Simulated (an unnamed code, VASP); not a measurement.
# ZnF2: VASP beside the unnamed code, part 2 of 2

Aim: how closely do two programs agree when they are given the same cell, functional and k mesh? Of the first pair: The structure shown is the start of the unnamed-code relaxation below; VASP solves that cell, so the two are compared at the walk's first step.

VASP 6.6.1 and the unnamed code.

So far: Set-up; the unnamed code: relaxation, RPBE; VASP: single point, RPBE, start cell, pair 1.

## (3) VASP: single point, RPBE, start cell, pair 1 (continued)

Level of this step: RPBE; plane waves and PAW (Zn, F) (VASP).

Numbers of over 12 decimals in the logs are rounded to 6 here.

OUTCAR, selected parts (step 3):

```text
ion  position               nearest neighbor table
   1  0.000  0.000  0.336-   3 1.71   2 1.71   3 1.71   2 1.71
   2  0.500  0.000  0.372-   1 1.71   1 1.71
   3  0.000  0.500  0.300-   1 1.71   1 1.71

  LATTYP: Found a simple tetragonal cell.
 ALAT       =     2.7806750000
 C/A-ratio  =    10.0009648736

 Subroutine GETGRP returns: Found  8 space group operations
 (whereof  4 operations were pure point group operations)

The static configuration has the point symmetry C_2v.
 The point group associated with its full space group is D_2d.

 Found     15 irreducible k-points:

   k-points           NKPTS =     15   k-points in BZ     NKDIM =     15   number of bands    NBANDS=     19

   dimension x,y,z NGX =    24 NGY =   24 NGZ =  210
   dimension x,y,z NGXF=    48 NGYF=   48 NGZF=  420

   ENCUT  =  520.0 eV  38.22 Ry    6.18 a.u.   5.17  5.17 51.71*2*pi/ulx,y,z

   NELECT =      26.0000    total number of electrons

 k-points in reciprocal lattice and weights: Automatic mesh
   0.00000000  0.00000000  0.00000000       0.016
   0.12500000  0.00000000  0.00000000       0.062
   0.25000000  0.00000000  0.00000000       0.062
   0.37500000  0.00000000  0.00000000       0.062
   0.50000000  0.00000000  0.00000000       0.031
   0.12500000  0.12500000  0.00000000       0.062
   0.25000000  0.12500000  0.00000000       0.125
   0.37500000  0.12500000  0.00000000       0.125
   0.50000000  0.12500000  0.00000000       0.062
[...]
0.50000000  0.37500000  0.00000000       0.062
   0.50000000  0.50000000  0.00000000       0.016

 dipolmoment           0.000000      0.000000      0.000000 electrons x Angstroem

 average (electrostatic) potential at core
       1 -42.9321       2 -85.3467       3 -85.3467

 E-fermi :  -4.3757

 k-point     1 :       0.0000    0.0000    0.0000
  band No.  band energies     occupation
    ...
      9      -9.7409      2.00000
     10      -8.9495      2.00000
     11      -7.1388      2.00000
     12      -6.5974      2.00000
     13      -6.5974      2.00000
     14      -2.1540      0.00000
     15       0.3875      0.00000
     16       1.0416      0.00000
     17       1.2715      0.00000
     18       1.4674      0.00000
    ...

 k-point     2 :       0.1250    0.0000    0.0000
  band No.  band energies     occupation
    ...
      9      -9.2710      2.00000
     10      -9.0364      2.00000
     11      -7.1713      2.00000
     12      -6.8736      2.00000
     13      -6.6383      2.00000
     14      -1.6713      0.00000
     15       0.7137      0.00000
     16       1.3405      0.00000
     17       1.5661      0.00000
     18       1.7794      0.00000
    ...

 k-point     3 :       0.2500    0.0000    0.0000
  band No.  band energies     occupation
    ...
      9      -9.3187      2.00000
     10      -8.7101      2.00000
     11      -7.3940      2.00000
     12      -7.2528      2.00000
     13      -6.7602      2.00000
     14      -0.4497      0.00000
     15       1.6147      0.00000
     16       2.2268      0.00000
     17       2.4451      0.00000
     18       2.6982      0.00000
    ...

  Total       14.9715629     14.9715629     11.7528755      0.0000000      0.0000000      0.0000000
  in kB      111.5539939    111.5539939     87.5713653      0.0000000      0.0000000      0.0000000
  external PRESSURE =     103.5597843 kB  Pullay stress =       0.0000000 kB

  energy-cutoff  :      520.00
  volume of cell :      215.03
      direct lattice vectors                 reciprocal lattice vectors
     2.780675000  0.000000000  0.000000000     0.359624911  0.000000000  0.000000000
     0.000000000  2.780675000  0.000000000     0.000000000  0.359624911  0.000000000
     0.000000000  0.000000000 27.809433000     0.000000000  0.000000000  0.035959022

 POSITION                                       TOTAL-FORCE (eV/Angst)
 -----------------------------------------------------------------------------------
      0.00000      0.00000      9.33375         0.000000      0.000000      0.000000
      1.39034      0.00000     10.33611         0.000000      0.000000      5.908371
      0.00000      1.39034      8.33139         0.000000      0.000000     -5.908371
 -----------------------------------------------------------------------------------
    total drift:                                0.000750      0.000750      0.000006

  FREE ENERGIE OF THE ION-ELECTRON SYSTEM (eV)
  ---------------------------------------------------
  free  energy   TOTEN  =        -7.8300956029 eV

  energy  without entropy=       -7.8300956029  energy(sigma->0) =       -7.83009560

 vacuum level on the upper side and lower side of the slab         1.169         1.169

 total charge
# of ion       s       p       d       tot
------------------------------------------
    1        0.527   0.827  10.171  11.525
    2        1.745   4.457   0.000   6.203
    3        1.745   4.457   0.000   6.203
--------------------------------------------------
tot          4.018   9.742  10.171  23.930

[... 3 further parts left out ...]
```

## (4) Comparison

Known differences besides the potentials themselves: the unnamed code cuts the interaction across the vacuum, VASP repeats the sheet with a dipole correction (LDIPOL); the cutoff is 420 eV in the unnamed code and 520 eV in VASP; the unnamed code makes its cores anew for this functional, VASP keeps those of its PBE data sets. Total energies have different zeros and are not compared.

Forces (eV/Å; atoms numbered as in POSCAR):

```csv
atom,"unnamed code x, y, z","VASP x, y, z"
Zn1,"0.000, 0.000, 0.000","0.000, 0.000, 0.000"
F2,"0.000, 0.000, 5.667","0.000, 0.000, 5.908"
F3,"0.000, 0.000, -5.667","0.000, 0.000, -5.908"
```

The forces differ by 114 meV/Å r.m.s., which is 4.1 % of the r.m.s. force of 2.785 eV/Å (both taken over all components). Where the cell holds vacuum, a pressure given here is an average over it and none of the material.

## (5) the unnamed code: relaxation, RPBE

This run makes the geometry at which the two programs are then compared.

The structure compared here is the end of the unnamed-code relaxation.

This is the run of step 2 again, met here at its other cell.

## (6) VASP: single point, RPBE, relaxed cell, pair 2

The same cell, functional, mesh and smearing now go to VASP, with its own data sets.

The input, INCAR:

```
SYSTEM = ZnF2
PREC = Accurate
ENCUT = 520
EDIFF = 1E-06
NELM = 120
ISMEAR = -1
SIGMA = 0.05
LREAL = .FALSE.
ALGO = Normal
GGA = RP
NBANDS = 19
LORBIT = 11
LWAVE = .FALSE.
LCHARG = .FALSE.
ISIF = 2
LDIPOL = .TRUE.
IDIPOL = 3
DIPOL = 0.5 0.5 0.336
LVHAR = .TRUE.
LASPH = .TRUE.
GGA_COMPAT = .FALSE.
EFERMI = MIDGAP
NELMDL = -8
```

The input, POSCAR:

```
ZnF2
1.0
    3.4665211086      0.0000000000      0.0000000000
    0.0000000000      3.4665211086      0.0000000000
    0.0000000000      0.0000000000     27.8094325312
Zn F
1 2
Direct
    0.0000000000      0.0000000000      0.3356325229
    0.5000000000      0.0000000000      0.3684978091
    0.0000000000      0.5000000000      0.3027672366
```

The input, KPOINTS:

```
Automatic mesh
0
Gamma
8 8 1
0 0 0
```

Potentials, in the order of the species: Zn and F (PBE family, release 64).

The run is started by

```console
> mpirun -np 1 vasp_std
```

The program printed:

```text
[banner, memory and clock lines left out]
running    1 mpi-ranks, on    1 nodes
[...]
[... a notice as in an earlier step ...]

 LDA part: xc-table for (Slater+PW92), standard interpolation
 POSCAR, INCAR and KPOINTS ok, starting setup
[...]
entering main loop
       N       E                     dE             d eps       ncg     rms          rms(c)
DAV:   1     0.222437242188E+03    0.22244E+03   -0.97371E+03   586   0.101E+03
DAV:   2     0.214737965847E+02   -0.20096E+03   -0.19325E+03   809   0.244E+02
DAV:   3    -0.117019032189E+02   -0.33176E+02   -0.33099E+02   648   0.118E+02
DAV:   4    -0.124089333384E+02   -0.70703E+00   -0.70647E+00   702   0.205E+01
[...]
DAV:  20    -0.105570835909E+02   -0.96912E-05   -0.80853E-06   671   0.923E-02    0.249E-03
DAV:  21    -0.105570858146E+02   -0.22237E-05   -0.17323E-06   593   0.208E-02    0.280E-03
DAV:  22    -0.105570866700E+02   -0.85540E-06   -0.76509E-07   554   0.241E-02
   1 F= -.10557087E+02 E0= -.10557087E+02  d E =-.367685E-20
```

Parts of OUTCAR (step 6):

```text
  Total        0.2209086      0.2209086      0.0527700      0.0000000      0.0000000      0.0000000
  in kB        1.0591158      1.0591158      0.2529985      0.0000000      0.0000000      0.0000000
  external PRESSURE =       0.7904100 kB  Pullay stress =       0.0000000 kB

 POSITION                                       TOTAL-FORCE (eV/Angst)
 -----------------------------------------------------------------------------------
      0.00000      0.00000      9.33375         0.000000      0.000000      0.000000
      1.73326      0.00000     10.24771         0.000000      0.000000      0.072690
      0.00000      1.73326      8.41979         0.000000      0.000000     -0.072690
 -----------------------------------------------------------------------------------
    total drift:                               -0.000000      0.000000      0.000048

  FREE ENERGIE OF THE ION-ELECTRON SYSTEM (eV)
  ---------------------------------------------------
  free  energy   TOTEN  =       -10.5570866700 eV

  energy  without entropy=      -10.5570866700  energy(sigma->0) =      -10.55708667

[... 1 part as in an earlier step ...]

[... 2 further parts left out ...]
[key lines of the parts left out:]
E-fermi :  -5.6496
```

## (7) Differences

The two programs side by side:

```csv
quantity,unnamed code,VASP,difference
gap on the k mesh (eV),4.492,4.438,+0.054
```

Forces (eV/Å; atoms numbered as in POSCAR):

```csv
atom,"unnamed code x, y, z","VASP x, y, z"
Zn1,"0.000, 0.000, 0.000","0.000, 0.000, 0.000"
F2,"0.000, 0.000, -0.001","0.000, 0.000, 0.073"
F3,"0.000, 0.000, 0.001","0.000, 0.000, -0.073"
```

The forces differ by 35 meV/Å r.m.s., where the r.m.s. force is 0.000 eV/Å in the unnamed code and 0.034 eV/Å in VASP: the atoms lie near their places of rest in the unnamed code, so a percentage would say little (all taken over all components). A gap on the mesh is an upper bound, since the band edges may lie between its points. Where the cell holds vacuum, a pressure given here is an average over it and none of the material.

## (8) Results

```yaml
r_m_s_force_difference_single_point_rpbe_start_cell_pair_1: 4.1 % of the r.m.s. force
r_m_s_force_difference_single_point_rpbe_relaxed_cell_pair_2: 35 meV/Å
difference_in_gap_on_the_k_mesh_single_point_rpbe_relaxed_cell_pair_2: 0.054 eV
```

The r.m.s. force difference is 35 meV/Å (single point, RPBE, relaxed cell, pair 2), beyond the 12 meV/Å picked in this series as the mark of a large difference. What causes the difference of the single point, RPBE, start cell, pair 1 pair stays open here. What causes the difference of the single point, RPBE, relaxed cell, pair 2 pair stays open here. Such differences can come from data sets, numerical settings and the points named under the comparisons, not from the functional's error against experiment.

[Lines on the potential files, build, host, timing and source positions are cut from VASP's logs without a mark.]

[Logs are printed without paths, hosts, clocks, repeated set-up lines and the standing remarks that a program may print on its own settings, such as how far it seeks lower states.]

[Hosts, paths, dates, database ids (printed as entryN), source tags and the programs' standing remarks are cut or masked in the printed files.]

[VASP runs that did not converge can be left out without a line of their own.]
